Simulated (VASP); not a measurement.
# Ba16O15 (a cell with a defect) in VASP: single point with PBE

Aim: the single point of Ba16O15 (a cell with a defect) with PBE.

Everything below comes from runs of VASP 6.6.1. Logs are shortened: lines on timing, memory, paths and dates and some standing lists are left out, and cuts for length are marked.

### Step 1. The cell of the first run

The cell holds a defect, 31 atoms: a = 9.653 Å, b = 9.653 Å, c = 9.653 Å, α = 109.47°, β = 109.47°, γ = 109.47°.

### Step 2. Single point, PBE, collinear spin

The input, INCAR:

```
SYSTEM = Ba16O15
PREC = Accurate
ENCUT = 520
EDIFF = 1E-6
ISMEAR = -1
SIGMA = 0.01
LREAL = Auto
LASPH = .True.
NELM = 150
ALGO = Normal
ISIF = 2
LWAVE = .False.
LCHARG = .False.
ISPIN = 2
MAGMOM = 0.01 0.02 0.01 0.02 0.02 -0.01 -0.01 0.02 0.01 -0.01 0.01 -0.01 0.02 0.02 -0.01 -0.01 0 -0.01 0 -0.01 -0.01 -0.01 -0.01 -0.01 0 -0.01 -0.01 -0.01 -0.01 -0.01 -0.01
LORBIT = 11
NUPDOWN = 0.0
GGA = PE
NBANDS = 150
```

The input, KPOINTS:

```
Automatic mesh
0
Gamma
  1 1 1
  0 0 0
```

The input, POSCAR:

```
Ba16O15
1.0
   -5.5733235000      5.5733235000      5.5733235000
    5.5733235000     -5.5733235000      5.5733235000
    5.5733235000      5.5733235000     -5.5733235000
Ba O
16 15
Direct
    0.0000000000      0.0000000000      0.0000000000
    0.0000000000      0.2500000000      0.7500000000
    0.0000000000      0.5000000000      0.5000000000
    0.0000000000      0.7500000000      0.2500000000
    0.2500000000      0.0000000000      0.7500000000
    0.2405504800      0.2405504800      0.5000000000
    0.2405504800      0.5000000000      0.2405504800
    0.2500000000      0.7500000000      0.0000000000
    0.5000000000      0.0000000000      0.5000000000
    0.5000000000      0.2405504800      0.2405504800
    0.5000000000      0.5000000000      0.0000000000
    0.5000000000      0.7594495200      0.7594495200
    0.7500000000      0.0000000000      0.2500000000
    0.7500000000      0.2500000000      0.0000000000
    0.7594495200      0.5000000000      0.7594495200
    0.7594495200      0.7594495200      0.5000000000
    0.0000000000      0.0000000000      0.5000000000
    0.0000142120      0.2500071060      0.2500071060
    0.0000000000      0.5000000000      0.0000000000
   -0.0000142120      0.7499928940      0.7499928940
    0.2500071060      0.0000142120      0.2500071060
    0.2500071060      0.2500071060      0.0000142120
    0.2500071060      0.5000000000      0.7499928940
    0.2500071060      0.7499928940      0.5000000000
    0.5000000000      0.0000000000      0.0000000000
    0.5000000000      0.2500071060      0.7499928940
    0.5000000000      0.7499928940      0.2500071060
    0.7499928940     -0.0000142120      0.7499928940
    0.7499928940      0.2500071060      0.5000000000
    0.7499928940      0.5000000000      0.2500071060
    0.7499928940      0.7499928940     -0.0000142120
```

Potentials or basis: VASP PAW PBE potentials, release 64 (Ba_sv, O).

Launch:

```console
cat potpaw_PBE.64/Ba_sv/POTCAR potpaw_PBE.64/O/POTCAR > POTCAR
mpirun -np 1 vasp_gam > vasp.out
```

OUTCAR:

```text
SYSTEM = Ba16O15
   PREC = Accurate
   ENCUT = 520
   EDIFF = 1E-6
   ISMEAR = -1
   LREAL = Auto
   LASPH = .True.
   NELM = 150
   ISIF = 2
   ISPIN = 2
   LORBIT = 11
   NUPDOWN = 0.0
   GGA = PE

 ion  position               nearest neighbor table
   1  0.000  0.000  0.000-  18 2.79  20 2.79  21 2.79  22 2.79  28 2.79  31 2.79   2 3.94   4 3.94
                             5 3.94   8 3.94  13 3.94  14 3.94  10 3.94   7 3.94   6 3.94  16 3.94
   2  0.000  0.250  0.750-  17 2.79  19 2.79  29 2.79  23 2.79  28 2.79  22 2.79  16 3.87   7 3.87
                            15 3.87   6 3.87   8 3.94  11 3.94   9 3.94   5 3.94   1 3.94  14 3.94
   3  0.000  0.500  0.500-  23 2.79  24 2.79  29 2.79  30 2.79  18 2.79  20 2.79   5 3.94  13 3.94
                             2 3.94   8 3.94  14 3.94   4 3.94  15 3.94  16 3.94   7 3.94   6 3.94
   4  0.000  0.750  0.250-  17 2.79  19 2.79  24 2.79  30 2.79  21 2.79  31 2.79   6 3.87   7 3.87
                            15 3.87  16 3.87   9 3.94  14 3.94  11 3.94   1 3.94   3 3.94   8 3.94
   5  0.250  0.000  0.750-  17 2.79  25 2.79  24 2.79  26 2.79  20 2.79  22 2.79  16 3.87  10 3.87
                            12 3.87   6 3.87  14 3.94  11 3.94   3 3.94   2 3.94   1 3.94   8 3.94
   6  0.241  0.241  0.500-  17 2.68  18 2.79  21 2.79  23 2.79  26 2.79  13 3.87   4 3.87   2 3.87
                             5 3.87   3 3.94   9 3.94  11 3.94   1 3.94  12 4.09   7 4.09  15 4.09
   7  0.241  0.500  0.241-  19 2.68  18 2.79  22 2.79  24 2.79  27 2.79   4 3.87   8 3.87  14 3.87
                             2 3.87   3 3.94   9 3.94  11 3.94   1 3.94   6 4.09  12 4.09  16 4.09
   8  0.250  0.750  0.000-  19 2.79  25 2.79  23 2.79  27 2.79  21 2.79  20 2.79  12 3.87  15 3.87
                             7 3.87  10 3.87  13 3.94   2 3.94   5 3.94   1 3.94   9 3.94   4 3.94
   9  0.500  0.000  0.500-  24 2.79  26 2.79  27 2.79  29 2.79  28 2.79  21 2.79   2 3.94   4 3.94
[... 16 lines left out ...]
  18  0.000  0.250  0.250-   1 2.79   3 2.79  13 2.79  14 2.79   6 2.79   7 2.79
  19  0.000  0.500  0.000-   7 2.68  15 2.68   2 2.79   8 2.79  14 2.79   4 2.79
  20  1.000  0.750  0.750-   1 2.79   3 2.79   5 2.79   8 2.79  15 2.79  16 2.79
  21  0.250  0.000  0.250-   1 2.79   9 2.79   4 2.79   8 2.79   6 2.79  10 2.79
  22  0.250  0.250  0.000-   1 2.79  11 2.79   5 2.79   2 2.79  10 2.79   7 2.79
  23  0.250  0.500  0.750-   3 2.79  11 2.79   8 2.79   2 2.79   6 2.79  12 2.79
  24  0.250  0.750  0.500-   3 2.79   9 2.79   5 2.79   4 2.79   7 2.79  12 2.79
  25  0.500  0.000  0.000-  10 2.68  12 2.68   5 2.79   8 2.79  13 2.79  14 2.79
  26  0.500  0.250  0.750-   9 2.79  11 2.79  14 2.79   5 2.79   6 2.79  15 2.79
  27  0.500  0.750  0.250-   9 2.79  11 2.79   8 2.79  13 2.79   7 2.79  16 2.79
  28  0.750  1.000  0.750-   1 2.79   9 2.79   2 2.79  14 2.79  12 2.79  16 2.79
  29  0.750  0.250  0.500-   3 2.79   9 2.79   2 2.79  13 2.79  10 2.79  15 2.79
  30  0.750  0.500  0.250-   3 2.79  11 2.79  14 2.79   4 2.79  10 2.79  16 2.79
  31  0.750  0.750  1.000-   1 2.79  11 2.79   4 2.79  13 2.79  12 2.79  15 2.79

  LATTYP: Found a body centered cubic cell.
 ALAT       =    11.1466470000

  Lattice vectors:

 A1 = (  -5.5733235000,   5.5733235000,   5.5733235000)
 A2 = (   5.5733235000,  -5.5733235000,   5.5733235000)
 A3 = (   5.5733235000,   5.5733235000,  -5.5733235000)

Analysis of symmetry for initial positions (statically):
=====================================================================
 Subroutine PRICEL returns:
 Original cell was already a primitive cell.

 Routine SETGRP: Setting up the symmetry group for a
 body centered cubic supercell.

 Subroutine GETGRP returns: Found 48 space group operations
 (whereof 12 operations were pure point group operations)
 out of a pool of 48 trial point group operations.

The static configuration has the point symmetry D_3d.
 The point group associated with its full space group is O_h .

Analysis of symmetry for dynamics (positions and initial velocities):
=====================================================================
 Subroutine PRICEL returns:
 Original cell was already a primitive cell.

 Routine SETGRP: Setting up the symmetry group for a
 body centered cubic supercell.

 Subroutine GETGRP returns: Found 48 space group operations
 (whereof 12 operations were pure point group operations)
 out of a pool of 48 trial point group operations.

The dynamic configuration has the point symmetry D_3d.
 The point group associated with its full space group is O_h .

Analysis of structural, dynamic, and magnetic symmetry:
=====================================================================
 Subroutine PRICEL returns:
 Original cell was already a primitive cell.

 Routine SETGRP: Setting up the symmetry group for a
 body centered cubic supercell.

 Subroutine GETGRP returns: Found 48 space group operations
 (whereof 12 operations were pure point group operations)
 out of a pool of 48 trial point group operations.

The overall configuration has the point symmetry D_3d.
 The point group associated with its full space group is O_h .

 Subroutine INISYM returns: Found 48 space group operations
 (whereof 12 operations are pure point group operations),
 and found     1 'primitive' translations

----------------------------------------------------------------------------------------

                                     Primitive cell

  volume of cell :     692.4728

  direct lattice vectors                    reciprocal lattice vectors
[... 118 lines left out ...]
   LASPH  =      T    aspherical Exc in radial PAW
   ENCUT  =  520.0 eV  38.22 Ry    6.18 a.u.  17.95 17.95 17.95*2*pi/ulx,y,z
   NELM   =    150;   NELMIN=  2; NELMDL= -5     # of ELM steps
   EDIFF  = 0.1E-05   stopping-criterion for ELM
   LREAL  =      T    real-space projection
   EDIFFG = 0.1E-04   stopping-criterion for IOM
   NSW    =      0    number of steps for IOM
   IBRION =     -1    ionic relax: 0-MD 1-quasi-New 2-CG
   NFREE  =      0    steps in history (QN), initial steepest desc. (CG)
   ISIF   =      2    stress and relaxation
   ISYM   =      2    0-nonsym 1-usesym 2-fastsym
   POTIM  = 0.5000    time-step for ionic-motion
   TEBEG  =    0.0;   TEEND  =   0.0 temperature during run
   PSTRESS=    0.0 pullay stress
   NELECT =     250.0000    total number of electrons
   NUPDOWN=       0.0000    fix difference up-down
   EMIN   =  10.00;   EMAX   =-10.00  energy-range for DOS
   EFERMI =   0.00;   METHOD = LEGACY
   ISMEAR =    -1;   SIGMA  =   0.01  broadening in eV -4-tet -1-fermi 0-gaus
   EFERMI_NEDOS =   21; number of points for ismear=-14 and -15
   IALGO  =     38    algorithm
   IMIX   =      4    mixing-type and parameters
     AMIX     =   0.40;   BMIX     =  1.00
     AMIX_MAG =   1.60;   BMIX_MAG =  1.00
  volume/ion in A,a.u.               =      22.34       150.74
  Fermi-wavevector in a.u.,A,eV,Ry     =   1.165701  2.202856 18.488404  1.358859
  Thomas-Fermi vector in A             =   2.302224
   LORBIT       =     11    0 simple, 1 ext, 2 COOP (PROOUT), +10 PAW based schemes
   GGA     = PE    functional components
   LHFCALC =     F    Hartree Fock is set to
   AEXX    =    0.0000 exact exchange contribution
   IVDW    =     0    specifies the selected vdW correction
   LEPSILON=     F    determine dielectric tensor
   LRPA    =     F    only Hartree local field effects (RPA)
 spin polarized calculation
  energy-cutoff  :      520.00
  volume of cell :      692.47
 maximum number of plane-waves:      9303
 NGX is ok and might be reduce to    70
   NGX = 35   NGY = 35   NGZ = 35

 number of electron     250.0000068 magnetization       0.0000001

 number of electron     250.0000068 magnetization      -0.0000002

 Free energy of the ion-electron system (eV)
  ---------------------------------------------------
  ext. energy  EPLUGINS =         0.00000000
  ---------------------------------------------------
  free energy    TOTEN  =      -176.57203625 eV

  energy without entropy =     -176.54627503  energy(sigma->0) =     -176.55915564

 E-fermi :   3.6620     XC(G=0):  -9.4842

 val. band max:        3.6489992278   @ k =   0.0000   0.0000   0.0000
 cond. band min:       3.6877175091   @ k =   0.0000   0.0000   0.0000
 fundamental gap:      0.0387182812
 Fermi energy:         3.6620332379

 spin component 1

 k-point     1 :       0.0000    0.0000    0.0000
  band No.  band energies     occupation
      1     -24.2584      1.00000
      2     -24.0751      1.00000
      3     -24.0751      1.00000
      4     -24.0683      1.00000
      5     -24.0683      1.00000
      6     -24.0683      1.00000
[... 129 lines left out ...]
    136       6.3567      0.00000
    137       6.3567      0.00000
 Fermi energy:         3.6620201162

 spin component 2

 k-point     1 :       0.0000    0.0000    0.0000
  band No.  band energies     occupation
      1     -24.2584      1.00000
      2     -24.0751      1.00000
      3     -24.0751      1.00000
      4     -24.0683      1.00000
      5     -24.0683      1.00000
      6     -24.0683      1.00000
[... 129 lines left out ...]
    136       6.3567      0.00000
    137       6.3567      0.00000
 [bands above 137 left out]

------------------------ aborting loop because EDIFF is reached ----------------------------------------

  FORCE on cell =-STRESS in cart. coord.  units (eV):
  Direction    XX          YY          ZZ          XY          YZ          ZX
  --------------------------------------------------------------------------------------
  -------------------------------------------------------------------------------------
  Total       13.9358025     13.9358025     13.9358025     -0.0000000      0.0000000     -0.0000000
  in kB       32.2433249     32.2433249     32.2433249     -0.0000000      0.0000000     -0.0000000
  external PRESSURE =      32.2433249 kB  Pullay stress =       0.0000000 kB

 VOLUME and BASIS-vectors are now :
 -----------------------------------------------------------------------------
  energy-cutoff  :      520.00
  volume of cell :      692.47
      direct lattice vectors                 reciprocal lattice vectors
    -5.573323500  5.573323500  5.573323500     0.000000000  0.089713077  0.089713077
     5.573323500 -5.573323500  5.573323500     0.089713077  0.000000000  0.089713077
     5.573323500  5.573323500 -5.573323500     0.089713077  0.089713077  0.000000000

 POSITION                                       TOTAL-FORCE (eV/Angst)
 -----------------------------------------------------------------------------------
      0.00000      0.00000      0.00000         0.000000     -0.000000      0.000000
      5.57332      2.78666     -2.78666         0.000000     -0.000000      0.000000
      5.57332      0.00000      0.00000         0.000000     -0.000000      0.000000
      5.57332     -2.78666      2.78666         0.000000     -0.000000      0.000000
      2.78666      5.57332     -2.78666         0.000000     -0.000000      0.000000
      2.78666      2.78666     -0.10533         0.000000     -0.000000      0.047630
[... 23 lines left out ...]
      0.00008      2.78666      5.57324         0.013517     -0.000000     -0.013517
      5.57324      5.57324      2.78666        -0.013517     -0.013517      0.000000
 -----------------------------------------------------------------------------------
    total drift:                                0.000000      0.000000      0.000000

  FREE ENERGIE OF THE ION-ELECTRON SYSTEM (eV)
  ---------------------------------------------------
  free  energy   TOTEN  =      -176.5720362534 eV

  energy  without entropy=     -176.5462750336  energy(sigma->0) =     -176.55915564

 total charge

# of ion       s       p       d       tot
------------------------------------------
    1        2.013   5.633   0.319   7.966
    2        2.015   5.633   0.321   7.969
    3        2.013   5.633   0.319   7.966
    4        2.015   5.633   0.321   7.969
    5        2.015   5.633   0.321   7.969
    6        2.027   5.613   0.333   7.973
[... 23 lines left out ...]
   30        1.555   3.384   0.000   4.938
   31        1.555   3.384   0.000   4.938
--------------------------------------------------
tot         55.644 140.770   5.199 201.613

 magnetization (x)

# of ion       s       p       d       tot
------------------------------------------
    1        0.000  -0.000   0.000   0.000
    2       -0.000   0.000   0.000   0.000
    3        0.000  -0.000   0.000   0.000
    4       -0.000   0.000   0.000   0.000
    5       -0.000   0.000   0.000   0.000
    6       -0.000  -0.000   0.000  -0.000
[... 23 lines left out ...]
   30       -0.000  -0.000   0.000  -0.000
   31       -0.000  -0.000   0.000  -0.000
--------------------------------------------------
tot         -0.000  -0.000   0.000   0.000
```

It took 21 min on 1 thread of AMD EPYC 7R43 (Zen 3), shared host; peak memory 0.96 GiB.

Results:

```
Free energy                                           : -176.5720 eV
Pressure                                              : 3.2 GPa
Largest force                                         : 0.048 eV/Å
Net moment                                            : 0.00 μB per cell
Valence electrons inside the program's atomic spheres : Ba 7.97; O 4.95, 4.94 (each value once)
```

Forces in eV/Å, atoms in the order of the input:
```
Ba   0.000  0.000  0.000
Ba   0.000  0.000  0.000
Ba   0.000  0.000  0.000
Ba   0.000  0.000  0.000
Ba   0.000  0.000  0.000
Ba   0.000  0.000  0.048
Ba   0.000  0.048  0.000
Ba   0.000  0.000  0.000
Ba   0.000  0.000  0.000
Ba   0.048  0.000  0.000
Ba   0.000  0.000  0.000
Ba  -0.048  0.000  0.000
Ba   0.000  0.000  0.000
Ba   0.000  0.000  0.000
Ba   0.000 -0.048  0.000
Ba   0.000  0.000 -0.048
O    0.000  0.000  0.000
O    0.000  0.014  0.014
O    0.000  0.000  0.000
O    0.000 -0.014 -0.014
O    0.014  0.000  0.014
O    0.014  0.014  0.000
O   -0.014  0.000  0.014
O   -0.014  0.014  0.000
O    0.000  0.000  0.000
O    0.000 -0.014  0.014
O    0.000  0.014 -0.014
O   -0.014  0.000 -0.014
O    0.014 -0.014  0.000
O    0.014  0.000 -0.014
O   -0.014 -0.014  0.000
```

Caveat: the k points lie up to 0.80 Å⁻¹ apart; spin-orbit coupling is left out, which moves the levels of the heavy elements; the total moment is fixed, so each spin has its own Fermi level.
